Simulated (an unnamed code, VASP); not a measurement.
## Sc in two plane-wave programs

One calculation is typed for both programs; each brings its own data sets. How far apart do they land? The cell is taken from a series of runs on this material, whose earlier steps may have relaxed, scaled, displaced or heated it; both programs get it as it stands.

Calculated with the unnamed code; plane waves, with VASP 6.6.1 beside it; LDA.

## (1) Starting point

It takes space group P6_3/mmc (No. 194, hexagonal). Conventional cell: a = 3.217 Å, b = 3.217 Å, c = 5.082 Å, α = 90.00°, β = 90.00°, γ = 120.00°. Sc has 12 Sc at 3.15 to 3.22 Å nearest.

Structure file:

```cif
data_structure
_symmetry_space_group_name_H-M 'P6_3/mmc'
_symmetry_Int_Tables_number 194
_cell_length_a 3.2166
_cell_length_b 3.2166
_cell_length_c 5.0819
_cell_angle_alpha 90.000
_cell_angle_beta 90.000
_cell_angle_gamma 120.000
_cell_volume 45.53
loop_
_atom_site_label
_atom_site_type_symbol
_atom_site_symmetry_multiplicity
_atom_site_Wyckoff_symbol
_atom_site_fract_x
_atom_site_fract_y
_atom_site_fract_z
_atom_site_occupancy
Sc1 Sc 2 c 0.33333 0.66667 0.25000 1
```

## (2) VASP: zone-centre phonons, LDA

Second derivatives magnify differences that forces hide, and they need a tight electronic threshold.

Lines of VASP's logs that name or quote its potential files are left out.

The input, INCAR:

```
SYSTEM = Sc
PREC = Accurate
ENCUT = 500
EDIFF = 1E-08
NELM = 120
ISMEAR = 1
SIGMA = 0.2
LREAL = .FALSE.
ALGO = Normal
GGA = PW92
NBANDS = 17
LASPH = .TRUE.
LORBIT = 11
LWAVE = .FALSE.
LCHARG = .FALSE.
ISIF = 2
IBRION = 8
GGA_COMPAT = .FALSE.
KPAR = 2
```

The input, POSCAR:

```
Sc
1.0
    3.2165739286      0.0000000000      0.0000000000
   -1.6082869643      2.7856347353      0.0000000000
    0.0000000000      0.0000000000      5.0818903141
Sc
2
Direct
    0.3333335440      0.6666668774      0.2500000000
    0.6666668774      0.3333335440      0.7500000000
```

The input, KPOINTS:

```
Automatic mesh
0
Gamma
15 15 8
0 0 0
```

The projector-augmented-wave data sets are Sc_sv (LDA family, release 64).

On the command line:

```console
$ mpirun -np 2 vasp_std
```

Numbers of over 12 decimals in the logs are rounded to 6 here.

Log:

```text
[banner, memory and clock lines left out]
running    2 mpi-ranks, on    1 nodes
 distrk:  each k-point on    1 cores,    2 groups
 distr:  one band on    1 cores,    1 groups

 POSCAR found type information on POSCAR Sc
 POSCAR found :  1 types and       2 ions
|                                                                             |
|               ----> ADVICE to this user running VASP <----                  |
|                                                                             |
|     You enforced a specific xc type in the INCAR file but a different       |
|     [... a line on the potential file left out ...]
|     I HOPE YOU KNOW WHAT YOU ARE DOING!                                     |
|                                                                             |

 LDA part: xc-table for (Slater(with rela. corr.)+PW92), standard interpolation
 POSCAR, INCAR and KPOINTS ok, starting setup
 FFT: planning ... GRIDC
 FFT: planning ... GRID_SOFT
 FFT: planning ... GRID
 WAVECAR not read
 entering main loop
       N       E                     dE             d eps       ncg     rms          rms(c)
DAV:   1     0.357772163117E+03    0.35777E+03   -0.10716E+04  4638   0.139E+03
DAV:   2     0.511396644286E+01   -0.35266E+03   -0.34605E+03  6014   0.586E+02
DAV:   3    -0.144158434698E+02   -0.19530E+02   -0.18966E+02  7692   0.175E+02
DAV:   4    -0.147169085723E+02   -0.30107E+00   -0.30002E+00  6638   0.194E+01
DAV:   5    -0.147210037565E+02   -0.40952E-02   -0.40902E-02  7891   0.257E+00    0.817E+00
DAV:   6    -0.135920011275E+02    0.11290E+01   -0.25280E+00  5993   0.196E+01    0.245E+00
DAV:   7    -0.134344130562E+02    0.15759E+00   -0.60194E-01  6186   0.862E+00    0.741E-01
DAV:   8    -0.134209490912E+02    0.13464E-01   -0.25649E-02  6075   0.230E+00    0.214E-01
DAV:   9    -0.134201272078E+02    0.82188E-03   -0.52678E-03  6581   0.809E-01    0.198E-02
DAV:  10    -0.134201497328E+02   -0.22525E-04   -0.93398E-05  7130   0.145E-01    0.452E-03
DAV:  11    -0.134201505499E+02   -0.81709E-06   -0.20609E-06  7448   0.156E-02    0.120E-03
DAV:  12    -0.134201505382E+02    0.11717E-07   -0.19545E-07  7297   0.477E-03    0.692E-04
DAV:  13    -0.134201505220E+02    0.16133E-07   -0.13404E-08  4484   0.106E-03    0.961E-05
DAV:  14    -0.134201505218E+02    0.25966E-09   -0.15384E-09  3753   0.853E-04
   1 F= -.13420151E+02 E0= -.13419016E+02  d E =-.340343E-02
 Linear response reoptimize wavefunctions to high precision
DAV:   1    -0.134201505219E+02   -0.11642E-09   -0.58523E-10  4010   0.470E-04
DAV:   2    -0.134201505219E+02   -0.54570E-11   -0.26443E-10  3644   0.374E-04
 Linear response DOF=           2
 Linear response progress:
  Degree of freedom:   1/  2
       N       E                     dE             d eps       ncg     rms          rms(c)
 HAMIL_LR internal error: the vector H(1)-e(1) S(1) |phi(0)> is not orthogonal t
 o |phi(0)>         407          17 -1.161646648306092E-004
 HAMIL_LR internal error: the vector H(1)-e(1) S(1) |phi(0)> is not orthogonal t
 o |phi(0)>         493          17 -1.020896629337423E-004
RMM:   1    -0.722268030232E+00   -0.72227E+00   -0.10041E+02 19393   0.294E+02
 HAMIL_LR internal error: the vector H(1)-e(1) S(1) |phi(0)> is not orthogonal t
 o |phi(0)>         407          17 -1.161646648306092E-004
 HAMIL_LR internal error: the vector H(1)-e(1) S(1) |phi(0)> is not orthogonal t
 o |phi(0)>         493          17 -1.020896629337423E-004
RMM:   2    -0.722485946367E+00   -0.21792E-03   -0.19170E-01 31256   0.528E+00    0.110E-01
 HAMIL_LR internal error: the vector H(1)-e(1) S(1) |phi(0)> is not orthogonal t
 o |phi(0)>         407          17 -1.173669108870956E-004
 HAMIL_LR internal error: the vector H(1)-e(1) S(1) |phi(0)> is not orthogonal t
 o |phi(0)>         493          17 -1.031569898299611E-004
RMM:   3    -0.723450268814E+00   -0.96432E-03   -0.97022E-03 33150   0.102E+00    0.400E-02
 HAMIL_LR internal error: the vector H(1)-e(1) S(1) |phi(0)> is not orthogonal t
 o |phi(0)>         407          17 -1.177900117682040E-004
 HAMIL_LR internal error: the vector H(1)-e(1) S(1) |phi(0)> is not orthogonal t
 o |phi(0)>         493          17 -1.035315223223629E-004
RMM:   4    -0.722544615031E+00    0.90565E-03   -0.12231E-03 40314   0.284E-01    0.196E-02
 HAMIL_LR internal error: the vector H(1)-e(1) S(1) |phi(0)> is not orthogonal t
 o |phi(0)>         407          17 -1.178058160404283E-004
 HAMIL_LR internal error: the vector H(1)-e(1) S(1) |phi(0)> is not orthogonal t
 o |phi(0)>         493          17 -1.035465188885601E-004
RMM:   5    -0.722297107928E+00    0.24751E-03   -0.11379E-04 40157   0.945E-02    0.881E-03
 HAMIL_LR internal error: the vector H(1)-e(1) S(1) |phi(0)> is not orthogonal t
 o |phi(0)>         407          17 -1.177907732216044E-004
 HAMIL_LR internal error: the vector H(1)-e(1) S(1) |phi(0)> is not orthogonal t
 o |phi(0)>         493          17 -1.035318480284500E-004
RMM:   6    -0.722304432186E+00   -0.73243E-05   -0.16614E-05 37313   0.342E-02    0.593E-03
 HAMIL_LR internal error: the vector H(1)-e(1) S(1) |phi(0)> is not orthogonal t
 o |phi(0)>         407          17 -1.177699588803538E-004
 HAMIL_LR internal error: the vector H(1)-e(1) S(1) |phi(0)> is not orthogonal t
 o |phi(0)>         493          17 -1.035134281375250E-004
[...]
o |phi(0)>         493          17 -1.035097642060473E-004
RMM:  15    -0.722427498264E+00    0.49319E-07   -0.19653E-06 42701   0.740E-03    0.245E-06
 HAMIL_LR internal error: the vector H(1)-e(1) S(1) |phi(0)> is not orthogonal t
 o |phi(0)>         407          17 -1.177656992459308E-004
 HAMIL_LR internal error: the vector H(1)-e(1) S(1) |phi(0)> is not orthogonal t
 o |phi(0)>         493          17 -1.035097247987296E-004
RMM:  16    -0.722427544453E+00   -0.46190E-07   -0.15603E-06 43196   0.745E-03    0.181E-06
 HAMIL_LR internal error: the vector H(1)-e(1) S(1) |phi(0)> is not orthogonal t
 o |phi(0)>         407          17 -1.177657093507922E-004
 HAMIL_LR internal error: the vector H(1)-e(1) S(1) |phi(0)> is not orthogonal t
 o |phi(0)>         493          17 -1.035097341792260E-004
RMM:  17    -0.722427530465E+00    0.13988E-07   -0.12204E-06 44315   0.741E-03    0.175E-06
 HAMIL_LR internal error: the vector H(1)-e(1) S(1) |phi(0)> is not orthogonal t
 o |phi(0)>         407          17 -1.177656905892999E-004
 HAMIL_LR internal error: the vector H(1)-e(1) S(1) |phi(0)> is not orthogonal t
 o |phi(0)>         493          17 -1.035097176569147E-004
RMM:  18    -0.722427533229E+00   -0.27640E-08   -0.96909E-07 44913   0.744E-03    0.101E-06
 HAMIL_LR internal error: the vector H(1)-e(1) S(1) |phi(0)> is not orthogonal t
 o |phi(0)>         407          17 -1.177656779673963E-004
 HAMIL_LR internal error: the vector H(1)-e(1) S(1) |phi(0)> is not orthogonal t
 o |phi(0)>         493          17 -1.035097065674451E-004
RMM:  19    -0.722427529660E+00    0.35695E-08   -0.74835E-07 45586   0.743E-03    0.399E-07
 HAMIL_LR internal error: the vector H(1)-e(1) S(1) |phi(0)> is not orthogonal t
 o |phi(0)>         407          17 -1.177656845531283E-004
 HAMIL_LR internal error: the vector H(1)-e(1) S(1) |phi(0)> is not orthogonal t
 o |phi(0)>         493          17 -1.035097124674894E-004
RMM:  20    -0.722427532450E+00   -0.27902E-08   -0.64104E-07 46386   0.745E-03    0.113E-06
 HAMIL_LR internal error: the vector H(1)-e(1) S(1) |phi(0)> is not orthogonal t
 o |phi(0)>         407          17 -1.177656832035412E-004
 HAMIL_LR internal error: the vector H(1)-e(1) S(1) |phi(0)> is not orthogonal t
 o |phi(0)>         493          17 -1.035097112807373E-004
RMM:  21    -0.722427532562E+00   -0.11213E-09   -0.59941E-07 46817   0.744E-03    0.116E-06
 HAMIL_LR internal error: the vector H(1)-e(1) S(1) |phi(0)> is not orthogonal t
 o |phi(0)>         407          17 -1.177656814126404E-004
 HAMIL_LR internal error: the vector H(1)-e(1) S(1) |phi(0)> is not orthogonal t
 o |phi(0)>         493          17 -1.035097097054488E-004
RMM:  22    -0.722427533551E+00   -0.98867E-09   -0.47739E-07 47553   0.745E-03    0.134E-06
 HAMIL_LR internal error: the vector H(1)-e(1) S(1) |phi(0)> is not orthogonal t
 o |phi(0)>         407          17 -1.177656815226635E-004
 HAMIL_LR internal error: the vector H(1)-e(1) S(1) |phi(0)> is not orthogonal t
 o |phi(0)>         493          17 -1.035097098081861E-004
RMM:  23    -0.722427533132E+00    0.41852E-09   -0.44219E-07 47858   0.745E-03    0.148E-06
 HAMIL_LR internal error: the vector H(1)-e(1) S(1) |phi(0)> is not orthogonal t
 o |phi(0)>         407          17 -1.177656813005079E-004
 HAMIL_LR internal error: the vector H(1)-e(1) S(1) |phi(0)> is not orthogonal t
 o |phi(0)>         493          17 -1.035097096338949E-004
RMM:  24    -0.722427532676E+00    0.45566E-09   -0.37730E-07 48604   0.746E-03    0.164E-06
 HAMIL_LR internal error: the vector H(1)-e(1) S(1) |phi(0)> is not orthogonal t
 o |phi(0)>         407          17 -1.177656809771555E-004
 HAMIL_LR internal error: the vector H(1)-e(1) S(1) |phi(0)> is not orthogonal t
 o |phi(0)>         493          17 -1.035097093491089E-004
RMM:  25    -0.722427532536E+00    0.14013E-09   -0.39424E-07 48820   0.746E-03    0.167E-06
 HAMIL_LR internal error: the vector H(1)-e(1) S(1) |phi(0)> is not orthogonal t
 o |phi(0)>         407          17 -1.177656803645344E-004
 HAMIL_LR internal error: the vector H(1)-e(1) S(1) |phi(0)> is not orthogonal t
 o |phi(0)>         493          17 -1.035097088381495E-004
RMM:  26    -0.722427532937E+00   -0.40048E-09   -0.34809E-07 49462   0.746E-03    0.174E-06
 first order change of Fermi-energy   0.30810E-05
 force on displaced ion       1 direction 1 :  -1.425   0.000   0.000
 Linear response progress:
  Degree of freedom:   2/  2
       N       E                     dE             d eps       ncg     rms          rms(c)
RMM:   1    -0.793477711440E+00   -0.79348E+00   -0.10152E+02  6619   0.296E+02
RMM:   2    -0.794748960555E+00   -0.12712E-02   -0.20013E-01 10583   0.540E+00    0.135E-01
RMM:   3    -0.796892953179E+00   -0.21440E-02   -0.79881E-03 11220   0.103E+00    0.461E-02
RMM:   4    -0.796008411930E+00    0.88454E-03   -0.14996E-03 13305   0.308E-01    0.185E-02
RMM:   5    -0.795825281169E+00    0.18313E-03   -0.14781E-04 12673   0.862E-02    0.149E-02
RMM:   6    -0.795725001144E+00    0.10028E-03   -0.35340E-05 12175   0.395E-02    0.604E-03
RMM:   7    -0.795723332923E+00    0.16682E-05   -0.21713E-05 14124   0.226E-02    0.214E-03
RMM:   8    -0.795750238177E+00   -0.26905E-04   -0.91063E-06 12685   0.139E-02    0.522E-04
RMM:   9    -0.795755721624E+00   -0.54834E-05   -0.58000E-06 13858   0.813E-03    0.328E-04
RMM:  10    -0.795764506173E+00   -0.87845E-05   -0.14034E-06 12776   0.739E-03    0.993E-05
RMM:  11    -0.795767161597E+00   -0.26554E-05   -0.19735E-06 13548   0.710E-03    0.405E-05
RMM:  12    -0.795767008656E+00    0.15294E-06   -0.97579E-07 13055   0.721E-03    0.230E-05
RMM:  13    -0.795767454647E+00   -0.44599E-06   -0.11472E-06 14006   0.711E-03    0.824E-06
RMM:  14    -0.795767444055E+00    0.10592E-07   -0.91840E-07 13677   0.720E-03    0.513E-06
RMM:  15    -0.795767391873E+00    0.52182E-07   -0.91268E-07 14404   0.715E-03    0.337E-06
RMM:  16    -0.795767415841E+00   -0.23968E-07   -0.93759E-07 14265   0.720E-03    0.225E-06
RMM:  17    -0.795767425626E+00   -0.97854E-08   -0.10229E-06 14868   0.718E-03    0.153E-06
RMM:  18    -0.795767432409E+00   -0.67825E-08   -0.10172E-06 14818   0.721E-03    0.153E-06
RMM:  19    -0.795767443544E+00   -0.11135E-07   -0.11764E-06 15261   0.720E-03    0.175E-06
RMM:  20    -0.795767443561E+00   -0.17150E-10   -0.10571E-06 15254   0.723E-03    0.174E-06
 first order change of Fermi-energy   0.20906E-04
 force on displaced ion       1 direction 3 :  -0.000  -0.000  -4.124
 Linear response finished
```

Hardware: 2 MPI ranks of AMD EPYC 9R45 (Zen 5), shared host.

From OUTCAR (step 2):

```text
ion  position               nearest neighbor table
   1  0.333  0.667  0.250-   2 3.15   2 3.15   2 3.15   2 3.15   2 3.15   2 3.15
   2  0.667  0.333  0.750-   1 3.15   1 3.15   1 3.15   1 3.15   1 3.15   1 3.15

  LATTYP: Found a hexagonal cell.
 ALAT       =     3.2165739286
 C/A-ratio  =     1.5799078233

 Subroutine GETGRP returns: Found 24 space group operations
 (whereof 12 operations were pure point group operations)

The static configuration has the point symmetry D_3d.
 The point group associated with its full space group is D_6h.

 Found    135 irreducible k-points:

   k-points           NKPTS =    135   k-points in BZ     NKDIM =    135   number of bands    NBANDS=     17

   dimension x,y,z NGX =    24 NGY =   24 NGZ =   40
   dimension x,y,z NGXF=    48 NGYF=   48 NGZF=   80

   ENCUT  =  500.0 eV  36.75 Ry    6.06 a.u.   5.86  5.86  9.27*2*pi/ulx,y,z

   NELECT =      22.0000    total number of electrons

 k-points in reciprocal lattice and weights: Automatic mesh
   0.00000000  0.00000000  0.00000000       0.001
   0.06666667  0.00000000  0.00000000       0.003
   0.13333333  0.00000000  0.00000000       0.003
   0.20000000  0.00000000  0.00000000       0.003
   0.26666667  0.00000000  0.00000000       0.003
   0.33333333  0.00000000  0.00000000       0.003
   0.40000000  0.00000000  0.00000000       0.003
   0.46666667  0.00000000  0.00000000       0.003
   0.06666667  0.06666667  0.00000000       0.003
[...]
0.33333333  0.26666667  0.50000000       0.007
   0.33333333  0.33333333  0.50000000       0.001

 average (electrostatic) potential at core
       1 -46.5226       2 -46.5226

  Total        0.0147754      0.0147754     -0.5178329      0.0000000      0.0000000      0.0000000
  in kB        0.5198851      0.5198851    -18.2203709      0.0000000      0.0000000      0.0000000
  external PRESSURE =      -5.7268669 kB  Pullay stress =       0.0000000 kB

  energy-cutoff  :      500.00
  volume of cell :       45.53
      direct lattice vectors                 reciprocal lattice vectors
     3.216573929  0.000000000  0.000000000     0.310889792  0.179492305  0.000000000
    -1.608286964  2.785634735  0.000000000     0.000000000  0.358984610  0.000000000
     0.000000000  0.000000000  5.081890314     0.000000000  0.000000000  0.196777171

 POSITION                                       TOTAL-FORCE (eV/Angst)
 -----------------------------------------------------------------------------------
      0.00000      1.85709      1.27047        -0.000000     -0.000000      0.000000
      1.60829      0.92855      3.81142         0.000000      0.000000      0.000000
 -----------------------------------------------------------------------------------
    total drift:                               -0.000370     -0.000641     -0.000000

 Eigenvectors and eigenvalues of the dynamical matrix
 ----------------------------------------------------

   1 f  =    6.696157 THz    42.073195 2PiTHz  223.359752 cm-1    27.693067 meV
             X         Y         Z           dx          dy          dz
      0.000000  1.857090  1.270473    -0.000000   -0.000000    0.707107
      1.608287  0.928545  3.811418     0.000000   -0.000000   -0.707107

   2 f  =    3.935623 THz    24.728246 2PiTHz  131.278241 cm-1    16.276420 meV
             X         Y         Z           dx          dy          dz
      0.000000  1.857090  1.270473     0.707107   -0.000000   -0.000000
      1.608287  0.928545  3.811418    -0.707107    0.000000   -0.000000

   3 f  =    3.935623 THz    24.728246 2PiTHz  131.278241 cm-1    16.276420 meV
             X         Y         Z           dx          dy          dz
      0.000000  1.857090  1.270473    -0.000000   -0.707107   -0.000000
      1.608287  0.928545  3.811418     0.000000    0.707107   -0.000000

   4 f  =    0.000000 THz     0.000000 2PiTHz    0.000003 cm-1     0.000000 meV
             X         Y         Z           dx          dy          dz
      0.000000  1.857090  1.270473    -0.114899   -0.532335    0.451018
      1.608287  0.928545  3.811418    -0.114899   -0.532335    0.451018

   5 f  =    0.000000 THz     0.000000 2PiTHz    0.000001 cm-1     0.000000 meV
             X         Y         Z           dx          dy          dz
      0.000000  1.857090  1.270473     0.695748   -0.053174    0.114485
      1.608287  0.928545  3.811418     0.695748   -0.053174    0.114485

   6 f/i=    0.000000 THz     0.000000 2PiTHz    0.000003 cm-1     0.000000 meV
             X         Y         Z           dx          dy          dz
      0.000000  1.857090  1.270473     0.052272   -0.462377   -0.532424
      1.608287  0.928545  3.811418     0.052272   -0.462377   -0.532424

 ELASTIC MODULI CONTR FROM IONIC RELAXATION (kBar)
 Direction    XX          YY          ZZ          XY          YZ          ZX
 --------------------------------------------------------------------------------
 XX         -53.8468     53.8468     -0.0000      0.0000      0.0000      0.0000
 YY          53.8468    -53.8468      0.0000     -0.0000      0.0000     -0.0000
 ZZ          -0.0000      0.0000     -0.0000     -0.0000      0.0000     -0.0000
 XY           0.0000     -0.0000     -0.0000    -53.8468      0.0000     -0.0000
 YZ           0.0000      0.0000      0.0000      0.0000      0.0000      0.0000
 ZX           0.0000     -0.0000     -0.0000     -0.0000      0.0000     -0.0000
 --------------------------------------------------------------------------------
```

(Continued in part 2 of 2.)

[Lines on the potential files, build, host, timing and source positions are cut from VASP's logs without a mark.]

[Logs are printed without paths, hosts, clocks, repeated set-up lines and the standing remarks that a program may print on its own settings, such as how far it seeks lower states.]

[Hosts, paths, dates, database ids (printed as entryN), source tags and the programs' standing remarks are cut or masked in the printed files.]

[VASP runs that did not converge can be left out without a line of their own.]
